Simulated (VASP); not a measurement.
# LaMg7 (P-6m2) in VASP: single point with r2SCAN

Aim: the single point of LaMg7 with r2SCAN.

Everything below comes from runs of VASP 6.6.1. Logs are shortened: lines on timing, memory, paths and dates and some standing lists are left out, and cuts for length are marked.

## (1) The cell of the first run

Symmetry: P-6m2, No. 187, hexagonal system. The conventional cell has a = 6.756 Å, b = 6.756 Å, c = 5.218 Å, α = 90.00°, β = 90.00°, γ = 120.00°. La (site symmetry -6m2) has 12 Mg at 3.30 to 3.38 Å within 4.3 Å. Mg (site symmetry mm2) has 10 Mg at 3.22 to 3.46 Å and 2 La at 3.38 Å within 4.2 Å. Within 4.2 Å of Mg (site symmetry mm2) lie 10 Mg at 3.22 to 3.49 Å and 2 La at 3.30 Å. Mg (site symmetry -6m2) has 12 Mg at 3.29 to 3.38 Å within 4.3 Å.

## (2) Single point, r2SCAN

The input, POSCAR:

```
LaMg7
1.0
    6.7558824900      0.0000000000      0.0000000000
   -3.3779412400      5.8507658600      0.0000000000
    0.0000000000      0.0000000000      5.2184500000
La Mg
1 7
Direct
    0.6666666667      0.3333333333      0.5000000000
    0.1623976700      0.3247953300      0.5000000000
    0.6752046700      0.8376023300      0.5000000000
    0.1623976700      0.8376023300      0.5000000000
    0.8389346700      0.1610653300      0.0000000000
    0.3221306700      0.1610653300      0.0000000000
    0.8389346700      0.6778693300      0.0000000000
    0.3333333333      0.6666666667      0.0000000000
```

The input, INCAR.step1:

```
PREC     = Accurate       # precision mode
ENCUT    = 520            # plane-wave cutoff, eV
ISMEAR   = 1              # smearing method
SIGMA    = 0.05           # smearing width, eV
LREAL    = False          # projectors in reciprocal space
LASPH    = True           # aspherical terms in the spheres
NELM     = 60             # most SCF steps
NBANDS   = 22             # bands
GGA      = PE             # functional
ALGO     = Normal         # electronic algorithm
EDIFF    = 1E-4           # SCF threshold, eV
LWAVE    = True           # write WAVECAR
LCHARG   = False          # write CHGCAR
```

The input, INCAR.step2:

```
PREC     = Accurate       # precision mode
ENCUT    = 520            # plane-wave cutoff, eV
EDIFF    = 1E-6           # SCF threshold, eV
ISMEAR   = 1              # smearing method
SIGMA    = 0.05           # smearing width, eV
LREAL    = False          # projectors in reciprocal space
LASPH    = True           # aspherical terms in the spheres
NELM     = 60             # most SCF steps
ALGO     = Normal         # electronic algorithm
ISIF     = 2              # what is computed and relaxed
LWAVE    = False          # write WAVECAR
LCHARG   = False          # write CHGCAR
METAGGA  = R2SCAN         # meta-GGA
LMIXTAU  = True         
NBANDS   = 22             # bands
ISTART   = 1
```

The input, KPOINTS:

```
regular mesh
0
Gamma
  4 4 4
```

Potentials or basis: VASP PAW PBE potentials, release 64 (La, Mg).

Launch:

```
$ cat potpaw_PBE.64/La/POTCAR potpaw_PBE.64/Mg/POTCAR > POTCAR
$ cp INCAR.step1 INCAR
$ mpirun -np 1 vasp_std > vasp.out
$ cp INCAR.step2 INCAR
$ mpirun -np 1 vasp_std > vasp.out
```

OUTCAR:

```text
PREC = Accurate
   ENCUT = 520
   EDIFF = 1E-6
   ISMEAR = 1
   LREAL = False
   LASPH = True
   NELM = 60
   ISIF = 2
   METAGGA = R2SCAN
   ISTART = 1

 ion  position               nearest neighbor table
   1  0.667  0.333  0.500-   7 3.30   7 3.30   6 3.30   6 3.30   5 3.30   5 3.30   3 3.38   2 3.38
                             4 3.38   4 3.38   3 3.38   2 3.38
   2  0.162  0.325  0.500-   6 3.22   6 3.22   5 3.22   5 3.22   8 3.29   8 3.29   4 3.29   3 3.29
                             1 3.38   1 3.38   4 3.46   3 3.46
   3  0.675  0.838  0.500-   7 3.22   7 3.22   5 3.22   5 3.22   8 3.29   8 3.29   4 3.29   2 3.29
                             1 3.38   1 3.38   4 3.46   2 3.46
   4  0.162  0.838  0.500-   6 3.22   6 3.22   7 3.22   7 3.22   8 3.29   8 3.29   2 3.29   3 3.29
                             1 3.38   1 3.38   2 3.46   3 3.46
   5  0.839  0.161  0.000-   3 3.22   3 3.22   2 3.22   2 3.22   7 3.26   6 3.26   1 3.30   1 3.30
                             8 3.38   8 3.38   7 3.49   6 3.49
   6  0.322  0.161  0.000-   2 3.22   2 3.22   4 3.22   4 3.22   5 3.26   7 3.26   1 3.30   1 3.30
                             8 3.38   8 3.38   5 3.49   7 3.49
   7  0.839  0.678  0.000-   3 3.22   3 3.22   4 3.22   4 3.22   5 3.26   6 3.26   1 3.30   1 3.30
                             8 3.38   8 3.38   5 3.49   6 3.49
   8  0.333  0.667  0.000-   4 3.29   4 3.29   2 3.29   2 3.29   3 3.29   3 3.29   6 3.38   7 3.38
                             5 3.38   5 3.38   6 3.38   7 3.38

  LATTYP: Found a hexagonal cell.
 ALAT       =     6.7558824900
 C/A-ratio  =     0.7724305459

  Lattice vectors:

 A1 = (   6.7558824900,   0.0000000000,   0.0000000000)
 A2 = (  -3.3779412400,   5.8507658600,   0.0000000000)
 A3 = (   0.0000000000,   0.0000000000,   5.2184500000)

Analysis of symmetry for initial positions (statically):
=====================================================================
 Subroutine PRICEL returns:
 Original cell was already a primitive cell.

 Routine SETGRP: Setting up the symmetry group for a
 hexagonal supercell.

 Subroutine GETGRP returns: Found 12 space group operations
 (whereof 12 operations were pure point group operations)
 out of a pool of 24 trial point group operations.

The static configuration has the point symmetry D_3h.

Analysis of symmetry for dynamics (positions and initial velocities):
=====================================================================
 Subroutine PRICEL returns:
 Original cell was already a primitive cell.

 Routine SETGRP: Setting up the symmetry group for a
 hexagonal supercell.

 Subroutine GETGRP returns: Found 12 space group operations
 (whereof 12 operations were pure point group operations)
 out of a pool of 24 trial point group operations.

The dynamic configuration has the point symmetry D_3h.

 Subroutine INISYM returns: Found 12 space group operations
 (whereof 12 operations are pure point group operations),
 and found     1 'primitive' translations

----------------------------------------------------------------------------------------

                                     Primitive cell

  volume of cell :     206.2701

  direct lattice vectors                    reciprocal lattice vectors
     6.755882490  0.000000000  0.000000000     0.148019152  0.085458897  0.000000000
    -3.377941240  5.850765860  0.000000000     0.000000000  0.170917795  0.000000000
     0.000000000  0.000000000  5.218450000     0.000000000  0.000000000  0.191627782

  length of vectors
     6.755882490  6.755882486  5.218450000     0.170917795  0.170917795  0.191627782

  position of ions in fractional coordinates (direct lattice)
     0.666666667  0.333333333  0.500000000
     0.162397670  0.324795330  0.500000000
     0.675204670  0.837602330  0.500000000
     0.162397670  0.837602330  0.500000000
     0.838934670  0.161065330  0.000000000
     0.322130670  0.161065330  0.000000000
     0.838934670  0.677869330  0.000000000
     0.333333333  0.666666667  0.000000000

  ion indices of the primitive-cell ions
   primitive index   ion index
                 1           1
                 2           2
                 3           3
                 4           4
                 5           5
                 6           6
                 7           7
                 8           8

----------------------------------------------------------------------------------------

 KPOINTS: regular mesh

Automatic generation of k-mesh.
 Grid dimensions read from file:
 generate k-points for:    4    4    4

 Generating k-lattice:

  Cartesian coordinates                     Fractional coordinates (reciprocal lattice)
     0.037004788  0.021364724  0.000000000     0.250000000  0.000000000  0.000000000
     0.000000000  0.042729449  0.000000000     0.000000000  0.250000000  0.000000000
     0.000000000  0.000000000  0.047906946     0.000000000  0.000000000  0.250000000

  Length of vectors
     0.042729449  0.042729449  0.047906946

  Shift w.r.t. Gamma in fractional coordinates (k-lattice)
     0.000000000  0.000000000  0.000000000

 Subroutine IBZKPT returns following result:
 ===========================================

 Found     12 irreducible k-points:

 Following reciprocal coordinates:
            Coordinates               Weight
  0.000000  0.000000  0.000000      1.000000
  0.250000  0.000000  0.000000      6.000000
  0.500000  0.000000  0.000000      3.000000
  0.250000  0.250000  0.000000      6.000000
  0.000000  0.000000  0.250000      2.000000
  0.250000  0.000000  0.250000     12.000000
  0.500000  0.000000  0.250000      6.000000
  0.250000  0.250000  0.250000     12.000000
  0.000000  0.000000  0.500000      1.000000
  0.250000  0.000000  0.500000      6.000000
  0.500000  0.000000  0.500000      3.000000
  0.250000  0.250000  0.500000      6.000000
   k-points           NKPTS =     12   k-points in BZ     NKDIM =     12   number of bands    NBANDS=     22
   number of dos      NEDOS =    301   number of ions     NIONS =      8
   total plane-waves  NPLWV = 100000
   dimension x,y,z NGX =    50 NGY =   50 NGZ =   40
   dimension x,y,z NGXF=   100 NGYF=  100 NGZF=   80
   ions per type =               1   7
   NGX,Y,Z   is equivalent  to a cutoff of  12.30, 12.30, 12.74 a.u.
   NGXF,Y,Z  is equivalent  to a cutoff of  24.61, 24.61, 25.49 a.u.
 SYSTEM =  unknown system
   PREC   = accura    normal or accurate (medium, high low for compatibility)
   ISTART =      1    job   : 0-new  1-cont  2-samecut
   ICHARG =      0    charge: 1-file 2-atom 10-const
   ISPIN  =      1    spin polarized calculation?
   LNONCOLLINEAR =      F non collinear calculations
   LSORBIT =      F    spin-orbit coupling
   LASPH  =      T    aspherical Exc in radial PAW
   ENCUT  =  520.0 eV  38.22 Ry    6.18 a.u.  12.56 12.56  9.70*2*pi/ulx,y,z
   NELM   =     60;   NELMIN=  2; NELMDL=  0     # of ELM steps
   EDIFF  = 0.1E-05   stopping-criterion for ELM
   LREAL  =      F    real-space projection
   EDIFFG = 0.1E-04   stopping-criterion for IOM
   NSW    =      0    number of steps for IOM
   IBRION =     -1    ionic relax: 0-MD 1-quasi-New 2-CG
   NFREE  =      0    steps in history (QN), initial steepest desc. (CG)
   ISIF   =      2    stress and relaxation
   ISYM   =      2    0-nonsym 1-usesym 2-fastsym
   POTIM  = 0.5000    time-step for ionic-motion
   TEBEG  =    0.0;   TEEND  =   0.0 temperature during run
   PSTRESS=    0.0 pullay stress
   NELECT =      25.0000    total number of electrons
   NUPDOWN=      -1.0000    fix difference up-down
   EMIN   =  10.00;   EMAX   =-10.00  energy-range for DOS
   EFERMI =   0.00;   METHOD = LEGACY
   ISMEAR =     1;   SIGMA  =   0.05  broadening in eV -4-tet -1-fermi 0-gaus
   EFERMI_NEDOS =   21; number of points for ismear=-14 and -15
   IALGO  =     38    algorithm
   IMIX   =      4    mixing-type and parameters
     AMIX     =   0.40;   BMIX     =  1.00
     AMIX_MAG =   1.60;   BMIX_MAG =  1.00
  volume/ion in A,a.u.               =      25.78       174.00
  Fermi-wavevector in a.u.,A,eV,Ry     =   0.810170  1.530999  8.930526  0.656375
  Thomas-Fermi vector in A             =   1.919296
   LORBIT       =      0    0 simple, 1 ext, 2 COOP (PROOUT), +10 PAW based schemes
   METAGGA = R2SCAN    functional components
   LHFCALC =     F    Hartree Fock is set to
   AEXX    =    0.0000 exact exchange contribution
   IVDW    =     0    specifies the selected vdW correction
   LEPSILON=     F    determine dielectric tensor
   LRPA    =     F    only Hartree local field effects (RPA)
 non-spin polarized calculation
 Methfessel and Paxton  Order N= 1 SIGMA  =   0.05
  energy-cutoff  :      520.00
  volume of cell :      206.27
 maximum number of plane-waves:      5575
   NGX = 25   NGY = 25   NGZ = 19

 number of electron      25.0000000 magnetization

 Free energy of the ion-electron system (eV)
  ---------------------------------------------------
  ext. energy  EPLUGINS =         0.00000000
  ---------------------------------------------------
  free energy    TOTEN  =       -58.51278267 eV

  energy without entropy =      -58.51400412  energy(sigma->0) =      -58.51318982

 E-fermi :   3.3087     XC(G=0):  -9.1149

 val. band max:        3.2507335049   @ k =   0.2500   0.0000   0.2500
 cond. band min:       3.3321372360   @ k =   0.2500   0.0000   0.2500
 fundamental gap:      0.0814037311
 Fermi energy:         3.3086997175

 k-point     1 :       0.0000    0.0000    0.0000
  band No.  band energies     occupation
      1     -30.6483      2.00000
      2     -14.0380      2.00000
      3     -13.9989      2.00000
      4     -13.9989      2.00000
      5      -3.3042      2.00000
      6       0.5736      2.00000
[... 14 lines left out ...]
     21       5.2880      0.00000
     22       5.4582      0.00000

 k-point     2 :       0.2500    0.0000    0.0000
  band No.  band energies     occupation
      1     -30.6482      2.00000
      2     -14.0379      2.00000
      3     -14.0022      2.00000
      4     -13.9998      2.00000
      5      -2.9864      2.00000
      6      -0.7621      2.00000
[... 242 lines left out ...]
 k-point    12 :       0.2500    0.2500    0.5000
  band No.  band energies     occupation
      1     -30.6469      2.00000
      2     -14.0881      2.00000
      3     -13.9986      2.00000
      4     -13.9964      2.00000
      5      -1.2162      2.00000
      6      -0.7693      2.00000
[... 14 lines left out ...]
     21       5.5347      0.00000
     22       5.5411      0.00000

------------------------ aborting loop because EDIFF is reached ----------------------------------------

  FORCE on cell =-STRESS in cart. coord.  units (eV):
  Direction    XX          YY          ZZ          XY          YZ          ZX
  --------------------------------------------------------------------------------------
  -------------------------------------------------------------------------------------
  Total       -0.4446689     -0.4446689     -1.6211647     -0.0000000      0.0000000      0.0000000
  in kB       -3.4539096     -3.4539096    -12.5921931     -0.0000000      0.0000000      0.0000000
  external PRESSURE =      -6.5000041 kB  Pullay stress =       0.0000000 kB

 VOLUME and BASIS-vectors are now :
 -----------------------------------------------------------------------------
  energy-cutoff  :      520.00
  volume of cell :      206.27
      direct lattice vectors                 reciprocal lattice vectors
     6.755882490  0.000000000  0.000000000     0.148019152  0.085458897  0.000000000
    -3.377941240  5.850765860  0.000000000     0.000000000  0.170917795  0.000000000
     0.000000000  0.000000000  5.218450000     0.000000000  0.000000000  0.191627782

 POSITION                                       TOTAL-FORCE (eV/Angst)
 -----------------------------------------------------------------------------------
      3.37794      1.95026      2.60922        -0.000000      0.000000      0.000000
      0.00000      1.90030      2.60922        -0.000000     -0.034728      0.000000
      1.73223      4.90062      2.60922         0.030075      0.017364      0.000000
     -1.73223      4.90062      2.60922        -0.030075      0.017364      0.000000
      5.12367      0.94236      0.00000         0.148091     -0.085500     -0.000000
      1.63221      0.94236      0.00000        -0.148091     -0.085500     -0.000000
      3.37794      3.96605      0.00000         0.000000      0.171000      0.000000
      0.00000      3.90051      0.00000        -0.000000      0.000000      0.000000
 -----------------------------------------------------------------------------------
    total drift:                               -0.000660      0.000381      0.000000

  FREE ENERGIE OF THE ION-ELECTRON SYSTEM (eV)
  ---------------------------------------------------
  free  energy   TOTEN  =       -58.5127826720 eV

  energy  without entropy=      -58.5140041160  energy(sigma->0) =      -58.51318982
```

Run time: 22 min. Hardware: 1 thread of AMD EPYC 7R13 (Zen 3), shared host; peak memory 0.34 GiB.

What came out:

* Free energy: -58.5128 eV
* Pressure: -0.7 GPa
* Largest force: 0.171 eV/Å

Forces in eV/Å, atoms in the order of the input:
```
La   0.000  0.000  0.000
Mg   0.000 -0.035  0.000
Mg   0.030  0.017  0.000
Mg  -0.030  0.017  0.000
Mg   0.148 -0.086  0.000
Mg  -0.148 -0.086  0.000
Mg   0.000  0.171  0.000
Mg   0.000  0.000  0.000
```

Stress tensor (GPa, compression positive):
```
-0.35  0.00  0.00
 0.00 -0.35  0.00
 0.00  0.00 -1.26
```

Caveat: the PAW data sets were made with another functional, which shifts forces and pressure a little; spin-orbit coupling is left out, which moves the levels of the heavy elements.
